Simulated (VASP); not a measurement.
# YS (Fm-3m) in VASP: further runs, part 2 of 3

VASP 6.6.1. Earlier steps stand in the parts before.

## (4) Single point, PBEsol (19.74 Å³/atom)

This run uses another cell than the first one, of 19.74 Å³/atom.

INCAR reads:

```
SYSTEM = YS
ALGO = Normal
EDIFF = 1E-6
ENCUT = 500
GGA = PS
GGA_COMPAT = .False.
ISIF = 2
ISMEAR = 0
LASPH = .True.
LCHARG = .True.
LELF = .True.
LREAL = .False.
LVHAR = .True.
LWAVE = .False.
NBANDS = 16
NELM = 120
PREC = Accurate
SIGMA = 0.1
```

KPOINTS reads:

```
k-points
0
Gamma
  14 14 14
  0 0 0
```

POSCAR reads:

```
YS
1.0
    0.0000000000      2.7025998507      2.7025998507
    2.7025998507      0.0000000000      2.7025998507
    2.7025998507      2.7025998507      0.0000000000
Y S
1 1
Direct
    0.5000000000      0.5000000000      0.5000000000
    0.0000000000      0.0000000000      0.0000000000
```

Potentials or basis: VASP PAW PBE potentials, release 64 (Y_sv, S).

The run is started by

```bash
$ cat potpaw_PBE.64/Y_sv/POTCAR potpaw_PBE.64/S/POTCAR > POTCAR
$ mpirun -np 1 vasp_std > vasp.out
```

OUTCAR:

```text
SYSTEM = YS
   EDIFF = 1E-6
   ENCUT = 500
   GGA = PS
   ISIF = 2
   ISMEAR = 0
   LASPH = .True.
   LREAL = .False.
   NELM = 120
   PREC = Accurate

 ion  position               nearest neighbor table
   1  0.500  0.500  0.500-   2 2.70   2 2.70   2 2.70   2 2.70   2 2.70   2 2.70
   2  0.000  0.000  0.000-   1 2.70   1 2.70   1 2.70   1 2.70   1 2.70   1 2.70

  LATTYP: Found a face centered cubic cell.
 ALAT       =     5.4051997014

  Lattice vectors:

 A1 = (   0.0000000000,   2.7025998507,   2.7025998507)
 A2 = (   2.7025998507,   0.0000000000,   2.7025998507)
 A3 = (   2.7025998507,   2.7025998507,   0.0000000000)

Analysis of symmetry for initial positions (statically):
=====================================================================
 Subroutine PRICEL returns:
 Original cell was already a primitive cell.

 Routine SETGRP: Setting up the symmetry group for a
 face centered cubic supercell.

 Subroutine GETGRP returns: Found 48 space group operations
 (whereof 48 operations were pure point group operations)
 out of a pool of 48 trial point group operations.

The static configuration has the point symmetry O_h .

Analysis of symmetry for dynamics (positions and initial velocities):
=====================================================================
 Subroutine PRICEL returns:
 Original cell was already a primitive cell.

 Routine SETGRP: Setting up the symmetry group for a
 face centered cubic supercell.

 Subroutine GETGRP returns: Found 48 space group operations
 (whereof 48 operations were pure point group operations)
 out of a pool of 48 trial point group operations.

The dynamic configuration has the point symmetry O_h .

 Subroutine INISYM returns: Found 48 space group operations
 (whereof 48 operations are pure point group operations),
 and found     1 'primitive' translations

----------------------------------------------------------------------------------------

                                     Primitive cell

  volume of cell :      39.4798

  direct lattice vectors                    reciprocal lattice vectors
     0.000000000  2.702599851  2.702599851    -0.185007040  0.185007040  0.185007040
     2.702599851  0.000000000  2.702599851     0.185007040 -0.185007040  0.185007040
     2.702599851  2.702599851  0.000000000     0.185007040  0.185007040 -0.185007040

  length of vectors
     3.822053363  3.822053363  3.822053363     0.320441594  0.320441594  0.320441594

  position of ions in fractional coordinates (direct lattice)
     0.500000000  0.500000000  0.500000000
     0.000000000  0.000000000  0.000000000

  ion indices of the primitive-cell ions
   primitive index   ion index
                 1           1
                 2           2

----------------------------------------------------------------------------------------

 KPOINTS: k-points

Automatic generation of k-mesh.
 Grid dimensions read from file:
 generate k-points for:   14   14   14

 Generating k-lattice:

  Cartesian coordinates                     Fractional coordinates (reciprocal lattice)
    -0.013214789  0.013214789  0.013214789     0.071428571  0.000000000  0.000000000
     0.013214789 -0.013214789  0.013214789     0.000000000  0.071428571  0.000000000
     0.013214789  0.013214789 -0.013214789     0.000000000  0.000000000  0.071428571

  Length of vectors
     0.022888685  0.022888685  0.022888685

  Shift w.r.t. Gamma in fractional coordinates (k-lattice)
     0.000000000  0.000000000  0.000000000

 Subroutine IBZKPT returns following result:
 ===========================================

 Found    104 irreducible k-points:

 Following reciprocal coordinates:
            Coordinates               Weight
  0.000000  0.000000  0.000000      1.000000
  0.071429  0.000000  0.000000      8.000000
  0.142857  0.000000  0.000000      8.000000
  0.214286  0.000000  0.000000      8.000000
  0.285714  0.000000  0.000000      8.000000
  0.357143  0.000000  0.000000      8.000000
[... 16 lines left out ...]
  0.214286  0.142857  0.000000     24.000000
  0.285714  0.142857  0.000000     24.000000
 [... further k-points ...]
   k-points           NKPTS =    104   k-points in BZ     NKDIM =    104   number of bands    NBANDS=     16
   number of dos      NEDOS =    301   number of ions     NIONS =      2
   total plane-waves  NPLWV =  21952
   dimension x,y,z NGX =    28 NGY =   28 NGZ =   28
   dimension x,y,z NGXF=    56 NGYF=   56 NGZF=   56
   ions per type =               1   1
   NGX,Y,Z   is equivalent  to a cutoff of  12.18, 12.18, 12.18 a.u.
   NGXF,Y,Z  is equivalent  to a cutoff of  24.36, 24.36, 24.36 a.u.
 SYSTEM =  YS
   PREC   = accura    normal or accurate (medium, high low for compatibility)
   ISTART =      0    job   : 0-new  1-cont  2-samecut
   ICHARG =      2    charge: 1-file 2-atom 10-const
   ISPIN  =      1    spin polarized calculation?
   LNONCOLLINEAR =      F non collinear calculations
   LSORBIT =      F    spin-orbit coupling
   LASPH  =      T    aspherical Exc in radial PAW
   ENCUT  =  500.0 eV  36.75 Ry    6.06 a.u.   6.97  6.97  6.97*2*pi/ulx,y,z
   NELM   =    120;   NELMIN=  2; NELMDL= -5     # of ELM steps
   EDIFF  = 0.1E-05   stopping-criterion for ELM
   LREAL  =      F    real-space projection
   EDIFFG = 0.1E-04   stopping-criterion for IOM
   NSW    =      0    number of steps for IOM
   IBRION =     -1    ionic relax: 0-MD 1-quasi-New 2-CG
   NFREE  =      0    steps in history (QN), initial steepest desc. (CG)
   ISIF   =      2    stress and relaxation
   ISYM   =      2    0-nonsym 1-usesym 2-fastsym
   POTIM  = 0.5000    time-step for ionic-motion
   TEBEG  =    0.0;   TEEND  =   0.0 temperature during run
   PSTRESS=    0.0 pullay stress
   NELECT =      17.0000    total number of electrons
   NUPDOWN=      -1.0000    fix difference up-down
   EMIN   =  10.00;   EMAX   =-10.00  energy-range for DOS
   EFERMI =   0.00;   METHOD = LEGACY
   ISMEAR =     0;   SIGMA  =   0.10  broadening in eV -4-tet -1-fermi 0-gaus
   EFERMI_NEDOS =   21; number of points for ismear=-14 and -15
   IALGO  =     38    algorithm
   IMIX   =      4    mixing-type and parameters
     AMIX     =   0.40;   BMIX     =  1.00
     AMIX_MAG =   1.60;   BMIX_MAG =  1.00
  volume/ion in A,a.u.               =      19.74       133.21
  Fermi-wavevector in a.u.,A,eV,Ry     =   1.236230  2.336137 20.793313  1.528265
  Thomas-Fermi vector in A             =   2.370847
   LORBIT       =      0    0 simple, 1 ext, 2 COOP (PROOUT), +10 PAW based schemes
   GGA     = PS    functional components
   LHFCALC =     F    Hartree Fock is set to
   AEXX    =    0.0000 exact exchange contribution
   IVDW    =     0    specifies the selected vdW correction
   LEPSILON=     F    determine dielectric tensor
   LRPA    =     F    only Hartree local field effects (RPA)
 non-spin polarized calculation
 Gauss-broadening in eV      SIGMA  =   0.10
  energy-cutoff  :      500.00
  volume of cell :       39.48
 maximum number of plane-waves:      1018
   NGX = 13   NGY = 13   NGZ = 13

 number of electron      16.9999998 magnetization

 Free energy of the ion-electron system (eV)
  ---------------------------------------------------
  ext. energy  EPLUGINS =         0.00000000
  ---------------------------------------------------
  free energy    TOTEN  =       -15.46278576 eV

  energy without entropy =      -15.45707625  energy(sigma->0) =      -15.45993101

 E-fermi :   7.0705     XC(G=0): -10.8930

 val. band max:        7.0550990617   @ k =   0.5000   0.2143   0.0000
 cond. band min:       7.0733405182   @ k =   0.1429   0.0000   0.0000
 fundamental gap:      0.0182414566
 Fermi energy:         7.0704641330

 k-point     1 :       0.0000    0.0000    0.0000
  band No.  band energies     occupation
      1     -36.0130      2.00000
      2     -15.9748      2.00000
      3     -15.9748      2.00000
      4     -15.9748      2.00000
      5      -8.1548      2.00000
      6       3.7155      2.00000
[... 8 lines left out ...]
     15      13.9139      0.00000
     16      20.1740      0.00000
[... 419 lines left out ...]
 k-point    24 :       0.2857    0.1429    0.0000
  band No.  band energies     occupation
      1     -35.9906      2.00000
      2     -16.2441      2.00000
      3     -16.0288      2.00000
      4     -16.0201      2.00000
      5      -7.4415      2.00000
      6       1.1735      2.00000
[... 8 lines left out ...]
     15      15.7430      0.00000
     16      16.4591      0.00000

 [... further k-points ...]

------------------------ aborting loop because EDIFF is reached ----------------------------------------

  FORCE on cell =-STRESS in cart. coord.  units (eV):
  Direction    XX          YY          ZZ          XY          YZ          ZX
  --------------------------------------------------------------------------------------
  -------------------------------------------------------------------------------------
  Total        0.8101701      0.8101701      0.8101701     -0.0000000      0.0000000      0.0000000
  in kB       32.8784681     32.8784681     32.8784681     -0.0000000      0.0000000      0.0000000
  external PRESSURE =      32.8784681 kB  Pullay stress =       0.0000000 kB

 VOLUME and BASIS-vectors are now :
 -----------------------------------------------------------------------------
  energy-cutoff  :      500.00
  volume of cell :       39.48
      direct lattice vectors                 reciprocal lattice vectors
     0.000000000  2.702599851  2.702599851    -0.185007040  0.185007040  0.185007040
     2.702599851  0.000000000  2.702599851     0.185007040 -0.185007040  0.185007040
     2.702599851  2.702599851  0.000000000     0.185007040  0.185007040 -0.185007040

 POSITION                                       TOTAL-FORCE (eV/Angst)
 -----------------------------------------------------------------------------------
      2.70260      2.70260      2.70260        -0.000000     -0.000000     -0.000000
      0.00000      0.00000      0.00000         0.000000      0.000000      0.000000
 -----------------------------------------------------------------------------------
    total drift:                                0.000000      0.000000      0.000000

  FREE ENERGIE OF THE ION-ELECTRON SYSTEM (eV)
  ---------------------------------------------------
  free  energy   TOTEN  =       -15.4627857648 eV

  energy  without entropy=      -15.4570762546  energy(sigma->0) =      -15.45993101
```

OSZICAR:

```text
N       E                     dE             d eps       ncg     rms          rms(c)
DAV:   1     0.572620980699E+02    0.57262E+02   -0.76576E+03  3344   0.931E+02
DAV:   2    -0.124099194976E+02   -0.69672E+02   -0.65529E+02  4520   0.211E+02
DAV:   3    -0.160953312696E+02   -0.36854E+01   -0.36610E+01  5032   0.364E+01
DAV:   4    -0.161928843149E+02   -0.97553E-01   -0.97533E-01  4104   0.534E+00
DAV:   5    -0.161947185697E+02   -0.18343E-02   -0.18342E-02  4656   0.635E-01    0.296E+01
DAV:   6    -0.155242958711E+02    0.67042E+00   -0.89316E-01  4032   0.620E+00    0.212E+01
DAV:   7    -0.154783248481E+02    0.45971E-01   -0.43149E-01  5000   0.424E+00    0.577E+00
DAV:   8    -0.154635101243E+02    0.14815E-01   -0.92012E-02  3984   0.198E+00    0.482E-01
DAV:   9    -0.154628301103E+02    0.68001E-03   -0.63853E-03  3864   0.550E-01    0.213E-01
DAV:  10    -0.154627952269E+02    0.34883E-04   -0.24858E-04  4432   0.126E-01    0.144E-01
DAV:  11    -0.154627927549E+02    0.24720E-05   -0.15870E-04  4152   0.880E-02    0.123E-01
DAV:  12    -0.154627853578E+02    0.73971E-05   -0.27036E-05  4016   0.399E-02    0.314E-02
DAV:  13    -0.154627857648E+02   -0.40707E-06   -0.21761E-06  3792   0.107E-02
   1 F= -.15462786E+02 E0= -.15459931E+02  d E =-.570951E-02
```

stdout:

```text
POSCAR found type information on POSCAR Y S
 POSCAR found :  2 types and       2 ions
 scaLAPACK will be used
 -----------------------------------------------------------------------------
|                                                                             |
|                                                                             |
|     You enforced a specific xc type in the INCAR file but a different       |
|     I HOPE YOU KNOW WHAT YOU ARE DOING!                                     |
|                                                                             |
 -----------------------------------------------------------------------------

 LDA part: xc-table for (Slater+PW92), standard interpolation
 POSCAR, INCAR and KPOINTS ok, starting setup
 FFT: planning ... GRIDC
 FFT: planning ... GRID_SOFT
 FFT: planning ... GRID
 WAVECAR not read
 entering main loop
```

It took 32 s on 1 thread of Intel Xeon 8481C, shared host; peak memory 0.22 GiB.

Results:

```
Free energy            : -15.4628 eV
Pressure               : 3.3 GPa
Band gap on the k mesh : zero (an odd number of electrons rules out a gap without spin polarisation)
```

Levels at points of the mesh, in eV from the Fermi level:
| k point | band 7 | band 8 | band 9 | band 10 | band 11 | band 12 |
| --- | --- | --- | --- | --- | --- | --- |
| (0.00, 0.00, 0.00) | -3.35 | -3.35 | -0.22 | -0.22 | -0.22 | 0.67 |
| (0.50, 0.00, 0.00) | -5.36 | -5.36 | 2.12 | 2.91 | 2.98 | 2.98 |
| (0.50, 0.50, 0.00) | -4.07 | -4.07 | -2.50 | 2.01 | 3.48 | 4.09 |

Caveat: the cell stands under pressure; the PAW data sets were made with another functional, which shifts forces and pressure a little; an odd number of electrons without spin polarisation forces a metal; a magnetic or distorted state may lie lower.

## (5) Single point, PBEsol (19.13 Å³/atom)

This run uses another cell than the first one, of 19.13 Å³/atom.

INCAR reads:

```
SYSTEM = YS
PREC = Accurate ; ENCUT = 500
EDIFF = 1E-6 ; ISMEAR = 0
SIGMA = 0.1 ; LREAL = .FALSE.
LASPH = .TRUE. ; NELM = 120
ALGO = Normal ; ISIF = 2
LWAVE = .FALSE. ; LCHARG = .FALSE.
GGA = PS ; NBANDS = 16
GGA_COMPAT = .FALSE.
```

KPOINTS reads:

```
Automatic mesh
0
G
  14 14 14
  0 0 0
```

POSCAR reads:

```
YS
1.0
    0.0000000000      2.6744457215      2.6744457215
    2.6744457215      0.0000000000      2.6744457215
    2.6744457215      2.6744457215      0.0000000000
Y S
1 1
Direct
    0.5000000000      0.5000000000      0.5000000000
    0.0000000000      0.0000000000      0.0000000000
```

The run is started by

```bash
$ cat potpaw_PBE.64/Y_sv/POTCAR potpaw_PBE.64/S/POTCAR > POTCAR
$ mpirun -np 1 vasp_std > vasp.out
```

It took 48 s on 1 thread of Intel Xeon 8481C, shared host; peak memory 0.21 GiB.

Results (log left out):

- Free energy: -15.4229 eV
- Pressure: 7.2 GPa
- Band gap on the k mesh: zero (an odd number of electrons rules out a gap without spin polarisation)

Levels at points of the mesh, in eV from the Fermi level:
```tsv
k point	band 6	band 7	band 8	band 9	band 10	band 11	band 12	band 13
(0.00, 0.00, 0.00)	-3.33	-3.33	-3.33	-0.24	-0.24	-0.24	0.69	0.69
(0.50, 0.00, 0.00)	-7.39	-5.43	-5.43	2.20	3.06	3.11	3.11	6.21
(0.50, 0.50, 0.00)	-5.50	-4.04	-4.04	-2.60	2.08	3.70	4.27	4.27
```

Caveat: the cell stands under pressure; the PAW data sets were made with another functional, which shifts forces and pressure a little; an odd number of electrons without spin polarisation forces a metal; a magnetic or distorted state may lie lower.

(Part 2 of 3 ends here.)
